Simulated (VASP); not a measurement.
# CrGa4 (Im-3m) in VASP: single point with r2SCAN

Aim: the single point of CrGa4 with r2SCAN.

All numbers are computed with VASP 6.6.1; they aren't measurements. Logs are shortened: lines on timing, memory, paths and dates and some standing lists are left out, and cuts for length are marked.

## 1. The structure

Symmetry: Im-3m, No. 229, cubic system. The conventional cell has a = 5.600 Å, b = 5.600 Å, c = 5.600 Å, α = 90.00°, β = 90.00°, γ = 90.00°. Cr (site symmetry m-3m) has 8 Ga at 2.42 Å as nearest neighbours. Ga (site symmetry -3m) is surrounded by 2 Cr at 2.42 Å.

The cell comes from a database or a generator and needn't be the stable form of this composition.

## 2. Single point, r2SCAN

Contents of POSCAR:

```
CrGa4
1.0
   -2.8001259019      2.8001259019      2.8001259019
    2.8001259019     -2.8001259019      2.8001259019
    2.8001259019      2.8001259019     -2.8001259019
Cr Ga
1 4
Direct
    0.0000000000      0.0000000000      0.0000000000
    0.0000000000      0.0000000000      0.5000000000
    0.0000000000      0.5000000000      0.0000000000
    0.5000000000      0.0000000000      0.0000000000
    0.5000000000      0.5000000000      0.5000000000
```

Contents of INCAR.step1:

```
PREC     = Accurate       # precision mode
ENCUT    = 520            # plane-wave cutoff, eV
ISMEAR   = 0              # smearing method
SIGMA    = 0.1            # smearing width, eV
LREAL    = False          # projectors in reciprocal space
LASPH    = True           # aspherical terms in the spheres
NELM     = 100            # most SCF steps
NBANDS   = 40             # bands
GGA      = PE             # functional
ALGO     = Normal         # electronic algorithm
EDIFF    = 1E-4           # SCF threshold, eV
LWAVE    = True           # write WAVECAR
LCHARG   = False          # write CHGCAR
```

Contents of INCAR.step2:

```
PREC     = Accurate       # precision mode
ENCUT    = 520            # plane-wave cutoff, eV
EDIFF    = 1E-6           # SCF threshold, eV
ISMEAR   = 0              # smearing method
SIGMA    = 0.1            # smearing width, eV
LREAL    = False          # projectors in reciprocal space
LASPH    = True           # aspherical terms in the spheres
NELM     = 100            # most SCF steps
ALGO     = Normal         # electronic algorithm
ISIF     = 2              # what is computed and relaxed
LWAVE    = False          # write WAVECAR
LCHARG   = False          # write CHGCAR
METAGGA  = R2SCAN         # meta-GGA
LMIXTAU  = True         
NBANDS   = 40             # bands
ISTART   = 1
```

Contents of KPOINTS:

```
regular mesh
0
Gamma
  10 10 10
```

Potentials or basis: VASP PAW PBE potentials, release 64 (Cr_pv, Ga_d).

Launch:

```console
$ cat potpaw_PBE.64/Cr_pv/POTCAR potpaw_PBE.64/Ga_d/POTCAR > POTCAR
$ cp INCAR.step1 INCAR
$ mpirun -np 1 vasp_std > vasp.out
$ cp INCAR.step2 INCAR
$ mpirun -np 1 vasp_std > vasp.out
```

OUTCAR:

```text
PREC = Accurate
   ENCUT = 520
   EDIFF = 1E-6
   ISMEAR = 0
   LREAL = False
   LASPH = True
   NELM = 100
   ISIF = 2
   METAGGA = R2SCAN
   ISTART = 1

 ion  position               nearest neighbor table
   1  0.000  0.000  0.000-   2 2.42   3 2.42   4 2.42   5 2.42   2 2.42   3 2.42   4 2.42   5 2.42

   2  0.000  0.000  0.500-   1 2.42   1 2.42   4 2.80   5 2.80   3 2.80   3 2.80   4 2.80   5 2.80

   3  0.000  0.500  0.000-   1 2.42   1 2.42   4 2.80   5 2.80   2 2.80   2 2.80   5 2.80   4 2.80

   4  0.500  0.000  0.000-   1 2.42   1 2.42   3 2.80   5 2.80   5 2.80   2 2.80   2 2.80   3 2.80

   5  0.500  0.500  0.500-   1 2.42   1 2.42   3 2.80   4 2.80   4 2.80   3 2.80   2 2.80   2 2.80

  LATTYP: Found a body centered cubic cell.
 ALAT       =     5.6002518038

  Lattice vectors:

 A1 = (  -2.8001259019,   2.8001259019,   2.8001259019)
 A2 = (   2.8001259019,  -2.8001259019,   2.8001259019)
 A3 = (   2.8001259019,   2.8001259019,  -2.8001259019)

Analysis of symmetry for initial positions (statically):
=====================================================================
 Subroutine PRICEL returns:
 Original cell was already a primitive cell.

 Routine SETGRP: Setting up the symmetry group for a
 body centered cubic supercell.

 Subroutine GETGRP returns: Found 48 space group operations
 (whereof 48 operations were pure point group operations)
 out of a pool of 48 trial point group operations.

The static configuration has the point symmetry O_h .

Analysis of symmetry for dynamics (positions and initial velocities):
=====================================================================
 Subroutine PRICEL returns:
 Original cell was already a primitive cell.

 Routine SETGRP: Setting up the symmetry group for a
 body centered cubic supercell.

 Subroutine GETGRP returns: Found 48 space group operations
 (whereof 48 operations were pure point group operations)
 out of a pool of 48 trial point group operations.

The dynamic configuration has the point symmetry O_h .

 Subroutine INISYM returns: Found 48 space group operations
 (whereof 48 operations are pure point group operations),
 and found     1 'primitive' translations

----------------------------------------------------------------------------------------

                                     Primitive cell

  volume of cell :      87.8198

  direct lattice vectors                    reciprocal lattice vectors
    -2.800125902  2.800125902  2.800125902     0.000000000  0.178563399  0.178563399
     2.800125902 -2.800125902  2.800125902     0.178563399  0.000000000  0.178563399
     2.800125902  2.800125902 -2.800125902     0.178563399  0.178563399  0.000000000

  length of vectors
     4.849960330  4.849960330  4.849960330     0.252526781  0.252526781  0.252526781

  position of ions in fractional coordinates (direct lattice)
     0.000000000  0.000000000  0.000000000
     0.000000000  0.000000000  0.500000000
     0.000000000  0.500000000  0.000000000
     0.500000000  0.000000000  0.000000000
     0.500000000  0.500000000  0.500000000

  ion indices of the primitive-cell ions
   primitive index   ion index
                 1           1
                 2           2
                 3           3
                 4           4
                 5           5

----------------------------------------------------------------------------------------

 KPOINTS: regular mesh

Automatic generation of k-mesh.
 Grid dimensions read from file:
 generate k-points for:   10   10   10

 Generating k-lattice:

  Cartesian coordinates                     Fractional coordinates (reciprocal lattice)
     0.000000000  0.017856340  0.017856340     0.100000000  0.000000000  0.000000000
     0.017856340  0.000000000  0.017856340     0.000000000  0.100000000  0.000000000
     0.017856340  0.017856340  0.000000000     0.000000000  0.000000000  0.100000000

  Length of vectors
     0.025252678  0.025252678  0.025252678

  Shift w.r.t. Gamma in fractional coordinates (k-lattice)
     0.000000000  0.000000000  0.000000000

 Subroutine IBZKPT returns following result:
 ===========================================

 Found     47 irreducible k-points:

 Following reciprocal coordinates:
            Coordinates               Weight
  0.000000  0.000000  0.000000      1.000000
  0.100000  0.000000  0.000000     12.000000
  0.200000  0.000000  0.000000     12.000000
  0.300000  0.000000  0.000000     12.000000
  0.400000  0.000000  0.000000     12.000000
  0.500000  0.000000  0.000000      6.000000
[... 16 lines left out ...]
  0.300000  0.300000  0.100000      8.000000
 -0.300000  0.300000  0.100000     24.000000
 [... further k-points ...]
   k-points           NKPTS =     47   k-points in BZ     NKDIM =     47   number of bands    NBANDS=     40
   number of dos      NEDOS =    301   number of ions     NIONS =      5
   total plane-waves  NPLWV =  46656
   dimension x,y,z NGX =    36 NGY =   36 NGZ =   36
   dimension x,y,z NGXF=    72 NGYF=   72 NGZF=   72
   ions per type =               1   4
   NGX,Y,Z   is equivalent  to a cutoff of  12.34, 12.34, 12.34 a.u.
   NGXF,Y,Z  is equivalent  to a cutoff of  24.68, 24.68, 24.68 a.u.
 SYSTEM =  unknown system
   PREC   = accura    normal or accurate (medium, high low for compatibility)
   ISTART =      1    job   : 0-new  1-cont  2-samecut
   ICHARG =      0    charge: 1-file 2-atom 10-const
   ISPIN  =      1    spin polarized calculation?
   LNONCOLLINEAR =      F non collinear calculations
   LSORBIT =      F    spin-orbit coupling
   LASPH  =      T    aspherical Exc in radial PAW
   ENCUT  =  520.0 eV  38.22 Ry    6.18 a.u.   9.02  9.02  9.02*2*pi/ulx,y,z
   NELM   =    100;   NELMIN=  2; NELMDL=  0     # of ELM steps
   EDIFF  = 0.1E-05   stopping-criterion for ELM
   LREAL  =      F    real-space projection
   EDIFFG = 0.1E-04   stopping-criterion for IOM
   NSW    =      0    number of steps for IOM
   IBRION =     -1    ionic relax: 0-MD 1-quasi-New 2-CG
   NFREE  =      0    steps in history (QN), initial steepest desc. (CG)
   ISIF   =      2    stress and relaxation
   ISYM   =      2    0-nonsym 1-usesym 2-fastsym
   POTIM  = 0.5000    time-step for ionic-motion
   TEBEG  =    0.0;   TEEND  =   0.0 temperature during run
   PSTRESS=    0.0 pullay stress
   NELECT =      64.0000    total number of electrons
   NUPDOWN=      -1.0000    fix difference up-down
   EMIN   =  10.00;   EMAX   =-10.00  energy-range for DOS
   EFERMI =   0.00;   METHOD = LEGACY
   ISMEAR =     0;   SIGMA  =   0.10  broadening in eV -4-tet -1-fermi 0-gaus
   EFERMI_NEDOS =   21; number of points for ismear=-14 and -15
   IALGO  =     38    algorithm
   IMIX   =      4    mixing-type and parameters
     AMIX     =   0.40;   BMIX     =  1.00
     AMIX_MAG =   1.60;   BMIX_MAG =  1.00
  volume/ion in A,a.u.               =      17.56       118.53
  Fermi-wavevector in a.u.,A,eV,Ry     =   1.473230  2.784001 29.530181  2.170407
  Thomas-Fermi vector in A             =   2.588149
   LORBIT       =      0    0 simple, 1 ext, 2 COOP (PROOUT), +10 PAW based schemes
   METAGGA = R2SCAN    functional components
   LHFCALC =     F    Hartree Fock is set to
   AEXX    =    0.0000 exact exchange contribution
   IVDW    =     0    specifies the selected vdW correction
   LEPSILON=     F    determine dielectric tensor
   LRPA    =     F    only Hartree local field effects (RPA)
 non-spin polarized calculation
 Gauss-broadening in eV      SIGMA  =   0.10
  energy-cutoff  :      520.00
  volume of cell :       87.82
 maximum number of plane-waves:      2396
   NGX = 19   NGY = 19   NGZ = 19

 number of electron      63.9999943 magnetization

 Free energy of the ion-electron system (eV)
  ---------------------------------------------------
  ext. energy  EPLUGINS =         0.00000000
  ---------------------------------------------------
  free energy    TOTEN  =       -61.35951746 eV

  energy without entropy =      -61.35763856  energy(sigma->0) =      -61.35857801

 E-fermi :   5.3409     XC(G=0): -12.1821

 val. band max:        5.3027658925   @ k =   0.1000   0.0000   0.0000
 cond. band min:       5.4401977837   @ k =  -0.1000   0.1000   0.1000
 fundamental gap:      0.1374318912
 Fermi energy:         5.3409050850

 k-point     1 :       0.0000    0.0000    0.0000
  band No.  band energies     occupation
      1     -38.5289      2.00000
      2     -38.5289      2.00000
      3     -38.5289      2.00000
      4      -9.7192      2.00000
      5      -9.7192      2.00000
      6      -9.6170      2.00000
[... 32 lines left out ...]
     39       9.5326      0.00000
     40      10.6898      0.00000

 k-point     2 :       0.1000    0.0000    0.0000
  band No.  band energies     occupation
      1     -38.5291      2.00000
      2     -38.5290      2.00000
      3     -38.5289      2.00000
      4      -9.7139      2.00000
      5      -9.7076      2.00000
      6      -9.6098      2.00000
[... 32 lines left out ...]
     39       9.6041      0.00000
     40      10.9333      0.00000

 k-point     3 :       0.2000    0.0000    0.0000
  band No.  band energies     occupation
      1     -38.5297      2.00000
      2     -38.5293      2.00000
      3     -38.5289      2.00000
      4      -9.6988      2.00000
      5      -9.6742      2.00000
      6      -9.5887      2.00000
[... 32 lines left out ...]
     39       9.7079      0.00000
     40      11.3931      0.00000

 k-point     4 :       0.3000    0.0000    0.0000
  band No.  band energies     occupation
      1     -38.5303      2.00000
      2     -38.5296      2.00000
      3     -38.5289      2.00000
      4      -9.6765      2.00000
      5      -9.6240      2.00000
      6      -9.5813      2.00000
[... 32 lines left out ...]
     39       9.8814      0.00000
     40      10.6415      0.00000
[... 772 lines left out ...]
     39       9.6978      0.00000
     40      10.4461      0.00000

 k-point    23 :       0.3000    0.3000    0.1000
  band No.  band energies     occupation
      1     -38.5304      2.00000
      2     -38.5304      2.00000
      3     -38.5295      2.00000
      4      -9.5319      2.00000
      5      -9.5237      2.00000
      6      -9.5236      2.00000
[... 32 lines left out ...]
     39      10.5767      0.00000
     40      10.8151      0.00000

 k-point    24 :      -0.3000    0.3000    0.1000
  band No.  band energies     occupation
      1     -38.5303      2.00000
      2     -38.5297      2.00000
      3     -38.5291      2.00000
      4      -9.6832      2.00000
      5      -9.6140      2.00000
      6      -9.5842      2.00000
[... 32 lines left out ...]
     39      10.0487      0.00000
     40      10.4198      0.00000

 [... further k-points ...]

------------------------ aborting loop because EDIFF is reached ----------------------------------------

  FORCE on cell =-STRESS in cart. coord.  units (eV):
  Direction    XX          YY          ZZ          XY          YZ          ZX
  --------------------------------------------------------------------------------------
  -------------------------------------------------------------------------------------
  Total        0.0382634      0.0382634      0.0382634      0.0000000      0.0000000      0.0000000
  in kB        0.6980747      0.6980747      0.6980747      0.0000000      0.0000000      0.0000000
  external PRESSURE =       0.6980747 kB  Pullay stress =       0.0000000 kB

 VOLUME and BASIS-vectors are now :
 -----------------------------------------------------------------------------
  energy-cutoff  :      520.00
  volume of cell :       87.82
      direct lattice vectors                 reciprocal lattice vectors
    -2.800125902  2.800125902  2.800125902     0.000000000  0.178563399  0.178563399
     2.800125902 -2.800125902  2.800125902     0.178563399  0.000000000  0.178563399
     2.800125902  2.800125902 -2.800125902     0.178563399  0.178563399  0.000000000

 POSITION                                       TOTAL-FORCE (eV/Angst)
 -----------------------------------------------------------------------------------
      0.00000      0.00000      0.00000         0.000000     -0.000000     -0.000000
      1.40006      1.40006     -1.40006         0.000000      0.000000      0.000000
      1.40006     -1.40006      1.40006        -0.000000     -0.000000     -0.000000
     -1.40006      1.40006      1.40006         0.000000      0.000000     -0.000000
      1.40006      1.40006      1.40006        -0.000000      0.000000      0.000000
 -----------------------------------------------------------------------------------
    total drift:                               -0.000000     -0.000000      0.000000

  FREE ENERGIE OF THE ION-ELECTRON SYSTEM (eV)
  ---------------------------------------------------
  free  energy   TOTEN  =       -61.3595174635 eV

  energy  without entropy=      -61.3576385596  energy(sigma->0) =      -61.35857801
```

Wall time 16 min (1 thread of AMD EPYC 7R43 (Zen 3), shared host); peak memory 0.27 GiB.

What came out:

* Free energy: -61.3595 eV
* Pressure: 0.1 GPa
* Band gap on the k mesh: none (metal or under the smearing width)

Caveat: the PAW data sets were made with another functional, which shifts forces and pressure a little.
